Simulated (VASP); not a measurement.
# LiCd (Fd-3m) in VASP: further runs

Runs on LiCd. Level: r2SCAN. Tasks: single point.

Program: VASP 6.6.1. These are calculated values, not measurements. Logs are shortened: lines on timing, memory, paths and dates and some standing lists are left out, and cuts for length are marked.

## 1. The structure

Symmetry: Fd-3m, No. 227, cubic system. Conventional cell: a = 6.482 Å, b = 6.482 Å, c = 6.482 Å, α = 90.00°, β = 90.00°, γ = 90.00°. Li (site symmetry -43m) is surrounded by 4 Li at 2.81 Å and 4 Cd at 2.81 Å. Cd (site symmetry -43m) is surrounded by 4 Li at 2.81 Å and 4 Cd at 2.81 Å.

The cell comes from a database or a generator and needn't be the stable form of this composition.

## 2. Single point, r2SCAN

Input file POSCAR:

```
LiCd
1.0
    0.0000000000      3.2410744563      3.2410744563
    3.2410744563      0.0000000000      3.2410744563
    3.2410744563      3.2410744563      0.0000000000
Li Cd
2 2
Direct
    0.2500000000      0.2500000000      0.2500000000
    0.0000000000      0.0000000000      0.0000000000
    0.7500000000      0.7500000000      0.7500000000
    0.5000000000      0.5000000000      0.5000000000
```

Input file INCAR.step1:

```
SYSTEM = LiCd
  ALGO = Normal
  EDIFF = 1E-4
  ENCUT = 520
  GGA = PE
  ISMEAR = -1
  LASPH = .True.
  LCHARG = .False.
  LREAL = .False.
  LWAVE = .True.
  NBANDS = 23
  NELM = 80
  PREC = Accurate
  SIGMA = 0.1
```

Input file INCAR.step2:

```
SYSTEM = LiCd
  ALGO = Normal
  EDIFF = 1E-6
  ENCUT = 520
  ISIF = 2
  ISMEAR = -1
  ISTART = 1
  LASPH = .True.
  LCHARG = .True.
  LELF = .True.
  LMIXTAU = .True.
  LREAL = .False.
  LVHAR = .True.
  LWAVE = .False.
  METAGGA = R2SCAN
  NBANDS = 23
  NELM = 80
  PREC = Accurate
  SIGMA = 0.1
```

Input file KPOINTS:

```
k-points
0
Gamma
  6 6 6
  0 0 0
```

Potentials or basis: VASP PAW PBE potentials, release 64 (Li_sv, Cd).

Command:

```sh
cat potpaw_PBE.64/Li_sv/POTCAR potpaw_PBE.64/Cd/POTCAR > POTCAR
cp INCAR.step1 INCAR
mpirun -np 1 vasp_std > vasp.out
cp INCAR.step2 INCAR
mpirun -np 1 vasp_std > vasp.out
```

OUTCAR:

```text
SYSTEM = LiCd
   EDIFF = 1E-6
   ENCUT = 520
   ISIF = 2
   ISMEAR = -1
   ISTART = 1
   LASPH = .True.
   LREAL = .False.
   METAGGA = R2SCAN
   NELM = 80
   PREC = Accurate

 ion  position               nearest neighbor table
   1  0.250  0.250  0.250-   4 2.81   4 2.81   4 2.81   4 2.81
   2  0.000  0.000  0.000-   3 2.81   3 2.81   3 2.81   3 2.81
   3  0.750  0.750  0.750-   4 2.81   4 2.81   4 2.81   2 2.81   4 2.81   2 2.81   2 2.81   2 2.81

   4  0.500  0.500  0.500-   1 2.81   1 2.81   1 2.81   1 2.81   3 2.81   3 2.81   3 2.81   3 2.81

  LATTYP: Found a face centered cubic cell.
 ALAT       =     6.4821489126

  Lattice vectors:

 A1 = (   0.0000000000,   3.2410744563,   3.2410744563)
 A2 = (   3.2410744563,   0.0000000000,   3.2410744563)
 A3 = (   3.2410744563,   3.2410744563,   0.0000000000)

Analysis of symmetry for initial positions (statically):
=====================================================================
 Subroutine PRICEL returns:
 Original cell was already a primitive cell.

 Routine SETGRP: Setting up the symmetry group for a
 face centered cubic supercell.

 Subroutine GETGRP returns: Found 48 space group operations
 (whereof 24 operations were pure point group operations)
 out of a pool of 48 trial point group operations.

The static configuration has the point symmetry T_d .
 The point group associated with its full space group is O_h .

Analysis of symmetry for dynamics (positions and initial velocities):
=====================================================================
 Subroutine PRICEL returns:
 Original cell was already a primitive cell.

 Routine SETGRP: Setting up the symmetry group for a
 face centered cubic supercell.

 Subroutine GETGRP returns: Found 48 space group operations
 (whereof 24 operations were pure point group operations)
 out of a pool of 48 trial point group operations.

The dynamic configuration has the point symmetry T_d .
 The point group associated with its full space group is O_h .

 Subroutine INISYM returns: Found 48 space group operations
 (whereof 24 operations are pure point group operations),
 and found     1 'primitive' translations

----------------------------------------------------------------------------------------

                                     Primitive cell

  volume of cell :      68.0921

  direct lattice vectors                    reciprocal lattice vectors
     0.000000000  3.241074456  3.241074456    -0.154269828  0.154269828  0.154269828
     3.241074456  0.000000000  3.241074456     0.154269828 -0.154269828  0.154269828
     3.241074456  3.241074456  0.000000000     0.154269828  0.154269828 -0.154269828

  length of vectors
     4.583571453  4.583571453  4.583571453     0.267203181  0.267203181  0.267203181

  position of ions in fractional coordinates (direct lattice)
     0.250000000  0.250000000  0.250000000
     0.000000000  0.000000000  0.000000000
     0.750000000  0.750000000  0.750000000
     0.500000000  0.500000000  0.500000000

  ion indices of the primitive-cell ions
   primitive index   ion index
                 1           1
                 2           2
                 3           3
                 4           4

----------------------------------------------------------------------------------------

 KPOINTS: k-points

Automatic generation of k-mesh.
 Grid dimensions read from file:
 generate k-points for:    6    6    6

 Generating k-lattice:

  Cartesian coordinates                     Fractional coordinates (reciprocal lattice)
    -0.025711638  0.025711638  0.025711638     0.166666667  0.000000000  0.000000000
     0.025711638 -0.025711638  0.025711638     0.000000000  0.166666667  0.000000000
     0.025711638  0.025711638 -0.025711638     0.000000000  0.000000000  0.166666667

  Length of vectors
     0.044533863  0.044533863  0.044533863

  Shift w.r.t. Gamma in fractional coordinates (k-lattice)
     0.000000000  0.000000000  0.000000000

 Subroutine IBZKPT returns following result:
 ===========================================

 Found     16 irreducible k-points:

 Following reciprocal coordinates:
            Coordinates               Weight
  0.000000  0.000000  0.000000      1.000000
  0.166667  0.000000  0.000000      8.000000
  0.333333  0.000000  0.000000      8.000000
  0.500000  0.000000  0.000000      4.000000
  0.166667  0.166667  0.000000      6.000000
  0.333333  0.166667  0.000000     24.000000
[... 8 lines left out ...]
 -0.333333  0.333333  0.166667     24.000000
 -0.333333  0.500000  0.166667     12.000000
   k-points           NKPTS =     16   k-points in BZ     NKDIM =     16   number of bands    NBANDS=     23
   number of dos      NEDOS =    301   number of ions     NIONS =      4
   total plane-waves  NPLWV =  46656
   dimension x,y,z NGX =    36 NGY =   36 NGZ =   36
   dimension x,y,z NGXF=    72 NGYF=   72 NGZF=   72
   ions per type =               2   2
   NGX,Y,Z   is equivalent  to a cutoff of  13.06, 13.06, 13.06 a.u.
   NGXF,Y,Z  is equivalent  to a cutoff of  26.11, 26.11, 26.11 a.u.
 SYSTEM =  LiCd
   PREC   = accura    normal or accurate (medium, high low for compatibility)
   ISTART =      1    job   : 0-new  1-cont  2-samecut
   ICHARG =      0    charge: 1-file 2-atom 10-const
   ISPIN  =      1    spin polarized calculation?
   LNONCOLLINEAR =      F non collinear calculations
   LSORBIT =      F    spin-orbit coupling
   LASPH  =      T    aspherical Exc in radial PAW
   ENCUT  =  520.0 eV  38.22 Ry    6.18 a.u.   8.52  8.52  8.52*2*pi/ulx,y,z
   NELM   =     80;   NELMIN=  2; NELMDL=  0     # of ELM steps
   EDIFF  = 0.1E-05   stopping-criterion for ELM
   LREAL  =      F    real-space projection
   EDIFFG = 0.1E-04   stopping-criterion for IOM
   NSW    =      0    number of steps for IOM
   IBRION =     -1    ionic relax: 0-MD 1-quasi-New 2-CG
   NFREE  =      0    steps in history (QN), initial steepest desc. (CG)
   ISIF   =      2    stress and relaxation
   ISYM   =      2    0-nonsym 1-usesym 2-fastsym
   POTIM  = 0.5000    time-step for ionic-motion
   TEBEG  =    0.0;   TEEND  =   0.0 temperature during run
   PSTRESS=    0.0 pullay stress
   NELECT =      30.0000    total number of electrons
   NUPDOWN=      -1.0000    fix difference up-down
   EMIN   =  10.00;   EMAX   =-10.00  energy-range for DOS
   EFERMI =   0.00;   METHOD = LEGACY
   ISMEAR =    -1;   SIGMA  =   0.10  broadening in eV -4-tet -1-fermi 0-gaus
   EFERMI_NEDOS =   21; number of points for ismear=-14 and -15
   IALGO  =     38    algorithm
   IMIX   =      4    mixing-type and parameters
     AMIX     =   0.40;   BMIX     =  1.00
     AMIX_MAG =   1.60;   BMIX_MAG =  1.00
  volume/ion in A,a.u.               =      17.02       114.88
  Fermi-wavevector in a.u.,A,eV,Ry     =   1.245708  2.354047 21.113362  1.551788
  Thomas-Fermi vector in A             =   2.379918
   LORBIT       =      0    0 simple, 1 ext, 2 COOP (PROOUT), +10 PAW based schemes
   METAGGA = R2SCAN    functional components
   LHFCALC =     F    Hartree Fock is set to
   AEXX    =    0.0000 exact exchange contribution
   IVDW    =     0    specifies the selected vdW correction
   LEPSILON=     F    determine dielectric tensor
   LRPA    =     F    only Hartree local field effects (RPA)
 non-spin polarized calculation
  energy-cutoff  :      520.00
  volume of cell :       68.09
 maximum number of plane-waves:      1853
 NGX is ok and might be reduce to    36
   NGX = 17   NGY = 17   NGZ = 17

 number of electron      29.9999982 magnetization

 Free energy of the ion-electron system (eV)
  ---------------------------------------------------
  ext. energy  EPLUGINS =         0.00000000
  ---------------------------------------------------
  free energy    TOTEN  =       -45.99421523 eV

  energy without entropy =      -45.94296020  energy(sigma->0) =      -45.96858771

 E-fermi :   2.5021     XC(G=0): -10.7499

 val. band max:        2.0894500794   @ k =  -0.3333   0.1667   0.0000
 cond. band min:       2.5060399092   @ k =  -0.3333   0.3333   0.0000
 fundamental gap:      0.4165898298
 Fermi energy:         2.5020836581

 k-point     1 :       0.0000    0.0000    0.0000
  band No.  band energies     occupation
      1     -45.4665      2.00000
      2     -45.4351      2.00000
      3      -7.1209      2.00000
      4      -7.1209      2.00000
      5      -7.1209      2.00000
      6      -7.0966      2.00000
[... 15 lines left out ...]
     22       8.5144      0.00000
     23       8.5149      0.00000

 k-point     2 :       0.1667    0.0000    0.0000
  band No.  band energies     occupation
      1     -45.4649      2.00000
      2     -45.4367      2.00000
      3      -7.1992      2.00000
      4      -7.1992      2.00000
      5      -7.1079      2.00000
      6      -6.9881      2.00000
[... 15 lines left out ...]
     22       8.6136      0.00000
     23      10.5021      0.00000

 k-point     3 :       0.3333    0.0000    0.0000
  band No.  band energies     occupation
      1     -45.4612      2.00000
      2     -45.4404      2.00000
      3      -7.2069      2.00000
      4      -7.2069      2.00000
      5      -7.0932      2.00000
      6      -6.9541      2.00000
[... 15 lines left out ...]
     22      10.2356      0.00000
     23      12.3456      0.00000
[... 287 lines left out ...]
 k-point    15 :      -0.3333    0.3333    0.1667
  band No.  band energies     occupation
      1     -45.4546      2.00000
      2     -45.4467      2.00000
      3      -7.3016      2.00000
      4      -7.2709      2.00000
      5      -6.9898      2.00000
      6      -6.8088      2.00000
[... 15 lines left out ...]
     22      11.7927      0.00000
     23      14.1403      0.00000

 k-point    16 :      -0.3333    0.5000    0.1667
  band No.  band energies     occupation
      1     -45.4507      2.00000
      2     -45.4507      2.00000
      3      -7.2854      2.00000
      4      -7.2854      2.00000
      5      -6.9409      2.00000
      6      -6.9409      2.00000
[... 15 lines left out ...]
     22      13.4152      0.00000
     23      14.6645      0.00000

------------------------ aborting loop because EDIFF is reached ----------------------------------------

  FORCE on cell =-STRESS in cart. coord.  units (eV):
  Direction    XX          YY          ZZ          XY          YZ          ZX
  --------------------------------------------------------------------------------------
  -------------------------------------------------------------------------------------
  Total        1.8431178      1.8431178      1.8431178     -0.0000000      0.0000000      0.0000000
  in kB       43.3677270     43.3677270     43.3677270     -0.0000000      0.0000000      0.0000000
  external PRESSURE =      43.3677270 kB  Pullay stress =       0.0000000 kB

 VOLUME and BASIS-vectors are now :
 -----------------------------------------------------------------------------
  energy-cutoff  :      520.00
  volume of cell :       68.09
      direct lattice vectors                 reciprocal lattice vectors
     0.000000000  3.241074456  3.241074456    -0.154269828  0.154269828  0.154269828
     3.241074456  0.000000000  3.241074456     0.154269828 -0.154269828  0.154269828
     3.241074456  3.241074456  0.000000000     0.154269828  0.154269828 -0.154269828

 POSITION                                       TOTAL-FORCE (eV/Angst)
 -----------------------------------------------------------------------------------
      1.62054      1.62054      1.62054         0.000000      0.000000     -0.000000
      0.00000      0.00000      0.00000         0.000000      0.000000     -0.000000
      4.86161      4.86161      4.86161        -0.000000     -0.000000     -0.000000
      3.24107      3.24107      3.24107         0.000000      0.000000      0.000000
 -----------------------------------------------------------------------------------
    total drift:                                0.000000      0.000000      0.000000

  FREE ENERGIE OF THE ION-ELECTRON SYSTEM (eV)
  ---------------------------------------------------
  free  energy   TOTEN  =       -45.9942152308 eV

  energy  without entropy=      -45.9429601966  energy(sigma->0) =      -45.96858771
```

Run time: 2.3 min. Hardware: 1 thread of AMD EPYC 9R45 (Zen 5), shared host; peak memory 0.19 GiB.

What came out:

- Free energy: -45.9942 eV
- Band gap on the k mesh: none (metal or under the smearing width)

Caveat: the cutoff is under 1.25 times the usual one of these potentials, so pressure, stress and relaxed cells hold a basis-set (Pulay) error; the PAW data sets were made with another functional, which shifts forces and pressure a little.

## 3. Single point, r2SCAN

This run uses another cell than the first one, of 17.52 Å³/atom, 1.029 times its volume.

Input file POSCAR:

```
LiCd
1.0
    0.0000000000      3.2720914075      3.2720914075
    3.2720914075      0.0000000000      3.2720914075
    3.2720914075      3.2720914075      0.0000000000
Li Cd
2 2
Direct
    0.2500000000      0.2500000000      0.2500000000
    0.0000000000      0.0000000000      0.0000000000
    0.7500000000      0.7500000000      0.7500000000
    0.5000000000      0.5000000000      0.5000000000
```

Input file INCAR.step1:

```
ALGO = Normal
EDIFF = 1E-4
ENCUT = 520
GGA = PE
ISMEAR = -1
LASPH = True
LCHARG = False
LREAL = False
LWAVE = True
NBANDS = 23
NELM = 80
PREC = Accurate
SIGMA = 0.1
```

Input file INCAR.step2:

```
ALGO = Normal
EDIFF = 1E-6
ENCUT = 520
ISIF = 2
ISMEAR = -1
ISTART = 1
LASPH = True
LCHARG = True
LELF = True
LMIXTAU = True
LREAL = False
LVHAR = True
LWAVE = False
METAGGA = R2SCAN
NBANDS = 23
NELM = 80
PREC = Accurate
SIGMA = 0.1
```

Input file KPOINTS:

```
k-points
0
Gamma
  6 6 6
```

Potentials or basis: VASP PAW PBE potentials, release 64 (Li_sv, Cd).

Command:

```sh
cat potpaw_PBE.64/Li_sv/POTCAR potpaw_PBE.64/Cd/POTCAR > POTCAR
cp INCAR.step1 INCAR
mpirun -np 1 vasp_std > vasp.out
cp INCAR.step2 INCAR
mpirun -np 1 vasp_std > vasp.out
```

OUTCAR:

```text
EDIFF = 1E-6
   ENCUT = 520
   ISIF = 2
   ISMEAR = -1
   ISTART = 1
   LASPH = True
   LREAL = False
   METAGGA = R2SCAN
   NELM = 80
   PREC = Accurate

 ion  position               nearest neighbor table
   1  0.250  0.250  0.250-   4 2.83   4 2.83   4 2.83   4 2.83
   2  0.000  0.000  0.000-   3 2.83   3 2.83   3 2.83   3 2.83
   3  0.750  0.750  0.750-   2 2.83   4 2.83   4 2.83   4 2.83   4 2.83   2 2.83   2 2.83   2 2.83

   4  0.500  0.500  0.500-   1 2.83   3 2.83   1 2.83   1 2.83   1 2.83   3 2.83   3 2.83   3 2.83

[... 608 lines left out ...]
  --------------------------------------------------------------------------------------
  -------------------------------------------------------------------------------------
  Total        1.1422589      1.1422589      1.1422589      0.0000000      0.0000000      0.0000000
  in kB       26.1197405     26.1197405     26.1197405      0.0000000      0.0000000      0.0000000
  external PRESSURE =      26.1197405 kB  Pullay stress =       0.0000000 kB

 VOLUME and BASIS-vectors are now :
 -----------------------------------------------------------------------------
  energy-cutoff  :      520.00
  volume of cell :       70.07
      direct lattice vectors                 reciprocal lattice vectors
     0.000000000  3.272091408  3.272091408    -0.152807467  0.152807467  0.152807467
     3.272091408  0.000000000  3.272091408     0.152807467 -0.152807467  0.152807467
     3.272091408  3.272091408  0.000000000     0.152807467  0.152807467 -0.152807467

 POSITION                                       TOTAL-FORCE (eV/Angst)
 -----------------------------------------------------------------------------------
      1.63605      1.63605      1.63605         0.000000      0.000000      0.000000
      0.00000      0.00000      0.00000         0.000000     -0.000000      0.000000
      4.90814      4.90814      4.90814        -0.000000     -0.000000     -0.000000
      3.27209      3.27209      3.27209         0.000000      0.000000      0.000000
 -----------------------------------------------------------------------------------
    total drift:                                0.000000      0.000000      0.000000

  FREE ENERGIE OF THE ION-ELECTRON SYSTEM (eV)
  ---------------------------------------------------
  free  energy   TOTEN  =       -46.0384949732 eV

  energy  without entropy=      -45.9869281072  energy(sigma->0) =      -46.01271154
```

Run time: 1.7 min. Hardware: 1 thread of AMD EPYC 9R45 (Zen 5), shared host; peak memory 0.19 GiB.

Results:

* Free energy: -46.0385 eV
* Band gap on the k mesh: none (metal or under the smearing width)

Caveat: the cutoff is under 1.25 times the usual one of these potentials, so pressure, stress and relaxed cells hold a basis-set (Pulay) error; the PAW data sets were made with another functional, which shifts forces and pressure a little.

## 4. Single point, r2SCAN

This run uses another cell than the first one, of 18.01 Å³/atom, 1.058 times its volume.

Input file POSCAR:

```
LiCd
1.0
    0.0000000000      3.3025312151      3.3025312151
    3.3025312151      0.0000000000      3.3025312151
    3.3025312151      3.3025312151      0.0000000000
Li Cd
2 2
Direct
    0.2500000000      0.2500000000      0.2500000000
    0.0000000000      0.0000000000      0.0000000000
    0.7500000000      0.7500000000      0.7500000000
    0.5000000000      0.5000000000      0.5000000000
```

Input file INCAR.step1:

```
PREC = Accurate
ENCUT = 520
ISMEAR = -1
SIGMA = 0.1
LREAL = False
LASPH = True
NELM = 100
NBANDS = 23
GGA = PE
ALGO = Normal
EDIFF = 1E-4
LWAVE = True
LCHARG = False
```

Input file INCAR.step2:

```
PREC = Accurate
ENCUT = 520
EDIFF = 1E-7
ISMEAR = -1
SIGMA = 0.1
LREAL = False
LASPH = True
NELM = 100
ALGO = Normal
ISIF = 2
LWAVE = False
LCHARG = False
METAGGA = R2SCAN
LMIXTAU = True
NBANDS = 23
ISTART = 1
```

Input file KPOINTS:

```
Automatic mesh
0
Gamma
  6 6 6
```

Command:

```sh
cat potpaw_PBE.64/Li_sv/POTCAR potpaw_PBE.64/Cd/POTCAR > POTCAR
cp INCAR.step1 INCAR
mpirun -np 1 vasp_std > vasp.out
cp INCAR.step2 INCAR
mpirun -np 1 vasp_std > vasp.out
```

Run time: 2.1 min. Hardware: 1 thread of AMD EPYC 9R45 (Zen 5), shared host; peak memory 0.19 GiB.

It converged, with:

```yaml
Free_energy: -46.0642 eV
Band_gap_on_the_k_mesh: none (metal or under the smearing width)
```

Levels at points of the mesh, in eV from the Fermi level:
| k point | band 12 | band 13 | band 14 | band 15 | band 16 | band 17 | band 18 | band 19 |
| --- | --- | --- | --- | --- | --- | --- | --- | --- |
| (0.00, 0.00, 0.00) | -8.50 | -7.61 | 3.59 | 3.59 | 3.59 | 3.62 | 3.62 | 3.62 |
| (0.50, 0.00, 0.00) | -8.52 | -5.43 | -3.79 | 1.74 | 1.74 | 3.24 | 3.24 | 3.87 |
| (0.50, 0.50, 0.00) | -8.47 | -4.01 | -4.01 | -1.01 | -1.01 | 2.81 | 2.81 | 10.16 |

Caveat: the cutoff is under 1.25 times the usual one of these potentials, so pressure, stress and relaxed cells hold a basis-set (Pulay) error; the PAW data sets were made with another functional, which shifts forces and pressure a little.

## 5. Summary

| cell | gap on the mesh (eV) |
| --- | --- |
| Fd-3m, 17.02 Å³/atom | none |
| Fd-3m, 17.52 Å³/atom | none |
| Fd-3m, 18.01 Å³/atom | none |

Alike in all rows: task single point; level r2SCAN; potentials or basis VASP PAW PBE potentials, release 64 (Li_sv, Cd); no spin polarisation; k mesh 6 × 6 × 6; cutoff (eV) 520; smearing fermi-dirac 0.1 eV.

Every run on the cell as given and a fine mesh finds a metal.

Caveats: the cutoff is under 1.25 times the usual one of these potentials, so pressure, stress and relaxed cells hold a basis-set (Pulay) error; the PAW data sets were made with another functional, which shifts forces and pressure a little.

Total energies depend on the potentials used, so only differences within one code and one set of settings carry meaning.
